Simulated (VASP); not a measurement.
# TlCrTe2 (P-3m1) in VASP: single point with PBEsol+U

Aim: the single point of TlCrTe2 with PBEsol+U.

Everything below comes from runs of VASP 6.6.1. Logs are shortened: lines on timing, memory, paths and dates and some standing lists are left out, and cuts for length are marked.

**1. The cell of the first run**

The structure is trigonal, space group P-3m1 (No. 164). Conventional cell: a = 4.110 Å, b = 4.110 Å, c = 7.949 Å, α = 90.00°, β = 90.00°, γ = 120.00°. Within 3.7 Å of Cr (site symmetry -3m) lie 6 Te at 2.78 Å. Within 4.5 Å of Tl (site symmetry -3m) lie 6 Te at 3.46 Å and 2 Cr at 3.97 Å and 6 Tl at 4.11 Å. Within 3.8 Å of Te (site symmetry 3m) lie 3 Cr at 2.78 Å and 3 Tl at 3.46 Å and 3 Te at 3.76 Å.

**2. Single point, PBEsol+U, collinear spin**

Contents of INCAR:

```
SYSTEM = TlCrTe2
PREC = Accurate
ENCUT = 520
EDIFF = 1E-7
ISMEAR = -1
SIGMA = 0.02
LREAL = .FALSE.
LASPH = .TRUE.
NELM = 150
ALGO = Normal
ISIF = 2
LWAVE = .FALSE.
LCHARG = .FALSE.
ISPIN = 2
MAGMOM = 4.12 -0.04 -0.3 -0.3
LORBIT = 11
LMAXMIX = 4
LDAU = .TRUE.
LDAUTYPE = 2
LDAUL = 2 -1 -1
LDAUU = 4.55 0 0
LDAUJ = 0 0 0
LDAUPRINT = 1
GGA = PS
NBANDS = 30
```

Contents of KPOINTS:

```
regular mesh
0
G
  6 6 4
  0 0 0
```

Contents of POSCAR:

```
TlCrTe2
1.0
    4.1098329924      0.0000000000      0.0000000000
   -2.0549164962      3.5592197767      0.0000000000
    0.0000000000      0.0000000000      7.9488833800
Cr Tl Te
1 1 2
Direct
    0.0000000000      0.0000000000      0.5000000000
    0.0000000000      0.0000000000      0.0000000000
    0.6666666700      0.3333333300      0.6833026200
    0.3333333300      0.6666666700      0.3166973800
```

Potentials or basis: VASP PAW PBE potentials, release 64 (Cr_pv, Tl_d, Te).

The run is started by

```sh
$ cat potpaw_PBE.64/Cr_pv/POTCAR potpaw_PBE.64/Tl_d/POTCAR potpaw_PBE.64/Te/POTCAR > POTCAR
$ mpirun -np 1 vasp_std > vasp.out
```

OUTCAR:

```text
SYSTEM = TlCrTe2
   PREC = Accurate
   ENCUT = 520
   EDIFF = 1E-7
   ISMEAR = -1
   LREAL = .FALSE.
   LASPH = .TRUE.
   NELM = 150
   ISIF = 2
   ISPIN = 2
   LORBIT = 11
   GGA = PS

 ion  position               nearest neighbor table
   1  0.000  0.000  0.500-   3 2.78   4 2.78   4 2.78   3 2.78   3 2.78   4 2.78
   2  0.000  0.000  0.000-   3 3.46   4 3.46   4 3.46   3 3.46   3 3.46   4 3.46
   3  0.667  0.333  0.683-   1 2.78   1 2.78   1 2.78   2 3.46   2 3.46   2 3.46
   4  0.333  0.667  0.317-   1 2.78   1 2.78   1 2.78   2 3.46   2 3.46   2 3.46

  LATTYP: Found a hexagonal cell.
 ALAT       =     4.1098329924
 C/A-ratio  =     1.9341134773

  Lattice vectors:

 A1 = (   4.1098329924,   0.0000000000,   0.0000000000)
 A2 = (  -2.0549164962,   3.5592197767,   0.0000000000)
 A3 = (   0.0000000000,   0.0000000000,   7.9488833800)

Analysis of symmetry for initial positions (statically):
=====================================================================
 Subroutine PRICEL returns:
 Original cell was already a primitive cell.

 Routine SETGRP: Setting up the symmetry group for a
 hexagonal supercell.

 Subroutine GETGRP returns: Found 12 space group operations
 (whereof 12 operations were pure point group operations)
 out of a pool of 24 trial point group operations.

The static configuration has the point symmetry D_3d.

Analysis of symmetry for dynamics (positions and initial velocities):
=====================================================================
 Subroutine PRICEL returns:
 Original cell was already a primitive cell.

 Routine SETGRP: Setting up the symmetry group for a
 hexagonal supercell.

 Subroutine GETGRP returns: Found 12 space group operations
 (whereof 12 operations were pure point group operations)
 out of a pool of 24 trial point group operations.

The dynamic configuration has the point symmetry D_3d.

Analysis of structural, dynamic, and magnetic symmetry:
=====================================================================
 Subroutine PRICEL returns:
 Original cell was already a primitive cell.

 Routine SETGRP: Setting up the symmetry group for a
 hexagonal supercell.

 Subroutine GETGRP returns: Found 12 space group operations
 (whereof 12 operations were pure point group operations)
 out of a pool of 24 trial point group operations.

The overall configuration has the point symmetry D_3d.

 Subroutine INISYM returns: Found 12 space group operations
 (whereof 12 operations are pure point group operations),
 and found     1 'primitive' translations

[... 169 lines left out ...]
  o =  0.9034  v =  0.0000  0.5819  0.0000 -0.0000 -0.8133  0.0000  0.0000  0.0000  0.0000  0.0000      0.0000  0.0000  0.0000  0.0000  0.0000  0.0000  0.0000  0.0000  0.0000  0.0000
  o =  0.9034  v =  0.8133 -0.0000 -0.0000 -0.5819  0.0000  0.0000  0.0000  0.0000  0.0000  0.0000      0.0000  0.0000  0.0000  0.0000  0.0000  0.0000  0.0000  0.0000  0.0000  0.0000

 number of electron      37.0000006 magnetization       3.1753274

 Free energy of the ion-electron system (eV)
  ---------------------------------------------------
  ext. energy  EPLUGINS =         0.00000000
  ---------------------------------------------------
  free energy    TOTEN  =       -17.98830712 eV

  energy without entropy =      -17.98586903  energy(sigma->0) =      -17.98708807

 E-fermi :   5.7484     XC(G=0):  -9.6713

 val. band max:        5.7089113111   @ k =   0.0000   0.0000   0.2500
 cond. band min:       5.7550667552   @ k =   0.0000   0.0000   0.5000
 fundamental gap:      0.0461554441
 Fermi energy:         5.7484063168

 spin component 1

 k-point     1 :       0.0000    0.0000    0.0000
  band No.  band energies     occupation
      1     -38.3606      1.00000
      2     -38.3606      1.00000
      3     -38.3557      1.00000
      4      -6.3792      1.00000
      5      -5.5587      1.00000
      6      -5.5587      1.00000
[... 781 lines left out ...]
     29      13.6934      0.00000
     30      13.8523      0.00000
 Fermi energy:         5.7484063168

 spin component 2

 k-point     1 :       0.0000    0.0000    0.0000
  band No.  band energies     occupation
      1     -34.7889      1.00000
      2     -34.7889      1.00000
      3     -34.7688      1.00000
      4      -6.4586      1.00000
      5      -5.5673      1.00000
      6      -5.5673      1.00000
[... 781 lines left out ...]
     29      14.1242      0.00000
     30      14.9158      0.00000

------------------------ aborting loop because EDIFF is reached ----------------------------------------

  FORCE on cell =-STRESS in cart. coord.  units (eV):
  Direction    XX          YY          ZZ          XY          YZ          ZX
  --------------------------------------------------------------------------------------
  -------------------------------------------------------------------------------------
  Total        0.0862986      0.0862986     -0.9565892      0.0000000      0.0000000      0.0000000
  in kB        1.1891302      1.1891302    -13.1810790      0.0000000      0.0000000      0.0000000
  external PRESSURE =      -3.6009395 kB  Pullay stress =       0.0000000 kB

 VOLUME and BASIS-vectors are now :
 -----------------------------------------------------------------------------
  energy-cutoff  :      520.00
  volume of cell :      116.27
      direct lattice vectors                 reciprocal lattice vectors
     4.109832992  0.000000000  0.000000000     0.243318890  0.140480226  0.000000000
    -2.054916496  3.559219777  0.000000000     0.000000000  0.280960453  0.000000000
     0.000000000  0.000000000  7.948883380     0.000000000  0.000000000  0.125803833

 POSITION                                       TOTAL-FORCE (eV/Angst)
 -----------------------------------------------------------------------------------
      0.00000      0.00000      3.97444        -0.000000      0.000000      0.000000
      0.00000      0.00000      0.00000        -0.000000      0.000000      0.000000
      2.05492      1.18641      5.43149         0.000000      0.000000      0.277515
     -0.00000      2.37281      2.51739        -0.000000      0.000000     -0.277515
 -----------------------------------------------------------------------------------
    total drift:                                0.000000     -0.000000      0.000000

  FREE ENERGIE OF THE ION-ELECTRON SYSTEM (eV)
  ---------------------------------------------------
  free  energy   TOTEN  =       -17.9883071170 eV

  energy  without entropy=      -17.9858690298  energy(sigma->0) =      -17.98708807

 total charge

# of ion       s       p       d       tot
------------------------------------------
    1        0.250   6.210   4.086  10.546
    2        1.254   0.223   9.657  11.134
    3        1.369   2.014   0.027   3.410
    4        1.369   2.014   0.027   3.410
--------------------------------------------------
tot          4.243  10.461  13.796  28.500

 magnetization (x)

# of ion       s       p       d       tot
------------------------------------------
    1        0.043   0.044   3.565   3.652
    2       -0.014  -0.007  -0.003  -0.025
    3       -0.009  -0.214   0.007  -0.217
    4       -0.009  -0.214   0.007  -0.217
--------------------------------------------------
tot          0.011  -0.392   3.575   3.193
```

OSZICAR:

```text
N       E                     dE             d eps       ncg     rms          rms(c)
DAV:   1     0.231720572144E+03    0.23172E+03   -0.17734E+04  3168   0.109E+03
DAV:   2    -0.594455121200E+01   -0.23767E+03   -0.22810E+03  3068   0.271E+02
DAV:   3    -0.174994035624E+02   -0.11555E+02   -0.11373E+02  3488   0.592E+01
DAV:   4    -0.177103194825E+02   -0.21092E+00   -0.21069E+00  3576   0.770E+00
DAV:   5    -0.177150649609E+02   -0.47455E-02   -0.47453E-02  4084   0.109E+00    0.125E+01
DAV:   6    -0.185282925854E+02   -0.81323E+00   -0.16953E+01  3198   0.260E+01    0.149E+01
DAV:   7    -0.179040441860E+02    0.62425E+00   -0.54668E+00  3344   0.186E+01    0.454E+00
DAV:   8    -0.179756620029E+02   -0.71618E-01   -0.30222E-01  3336   0.246E+00    0.241E+00
DAV:   9    -0.179850656325E+02   -0.94036E-02   -0.74395E-02  3528   0.138E+00    0.936E-01
DAV:  10    -0.179867592289E+02   -0.16936E-02   -0.30173E-02  3472   0.112E+00    0.485E-01
DAV:  11    -0.179885355340E+02   -0.17763E-02   -0.85958E-03  3584   0.509E-01    0.363E-01
DAV:  12    -0.179881831109E+02    0.35242E-03   -0.32143E-03  3670   0.417E-01    0.104E-01
DAV:  13    -0.179882796324E+02   -0.96521E-04   -0.83442E-04  3534   0.112E-01    0.577E-02
DAV:  14    -0.179882984603E+02   -0.18828E-04   -0.15694E-04  3502   0.911E-02    0.292E-02
DAV:  15    -0.179883046673E+02   -0.62070E-05   -0.82634E-06  3402   0.220E-02    0.143E-02
DAV:  16    -0.179883066871E+02   -0.20198E-05   -0.60235E-06  3634   0.195E-02    0.303E-03
DAV:  17    -0.179883070274E+02   -0.34031E-06   -0.12209E-06  3122   0.533E-03    0.386E-03
DAV:  18    -0.179883071170E+02   -0.89620E-07   -0.31700E-07  2998   0.492E-03
   1 F= -.17988307E+02 E0= -.17987088E+02  d E =-.243809E-02  mag=     3.1753
```

stdout:

```text
POSCAR found type information on POSCAR CrTlTe
 POSCAR found :  3 types and       4 ions
 scaLAPACK will be used
 -----------------------------------------------------------------------------
|                                                                             |
|                                                                             |
|     You enforced a specific xc type in the INCAR file but a different       |
|     I HOPE YOU KNOW WHAT YOU ARE DOING!                                     |
|                                                                             |
 -----------------------------------------------------------------------------

 LDA part: xc-table for (Slater+PW92), standard interpolation
 POSCAR, INCAR and KPOINTS ok, starting setup
 FFT: planning ... GRIDC
 FFT: planning ... GRID_SOFT
 FFT: planning ... GRID
 WAVECAR not read
 entering main loop
```

Run time: 3.2 min. Hardware: 1 thread of Intel Xeon Platinum 8175M at 2.50GHz (Skylake/Cascade Lake), shared host; peak memory 0.36 GiB.

Results:

```yaml
Free_energy: -17.9883 eV
Pressure: -0.4 GPa
Largest_force: 0.278 eV/Å
Net_moment: 3.18 μB per cell
Site_moments: Cr +3.65; Tl -0.03; Te -0.22 μB
Valence_electrons_inside_the_program's_atomic_spheres: Cr 10.55; Tl 11.13; Te 3.41
```

Forces in eV/Å, atoms in the order of the input:
```
Cr   0.000  0.000  0.000
Tl   0.000  0.000  0.000
Te   0.000  0.000  0.278
Te   0.000  0.000 -0.278
```

Stress tensor (GPa, compression positive):
```
 0.12  0.00  0.00
 0.00  0.12  0.00
 0.00  0.00 -1.32
```

Eigenvalues of the final occupation matrices:
```tsv
site	spin	trace	eigenvalues
site 1 d	1	3.84	0.57 0.57 0.90 0.90 0.90
site 1 d	2	0.27	0.02 0.02 0.02 0.11 0.11
```

Caveat: an empty level that is flat over the whole mesh marks a ghost state of the potentials, not a band; the PAW data sets were made with another functional, which shifts forces and pressure a little; spin-orbit coupling is left out, which moves the levels of the heavy elements; a cell with one magnetic atom can't hold antiferromagnetic order, which such compounds often take; the U is typed as a test and isn't derived for this compound.
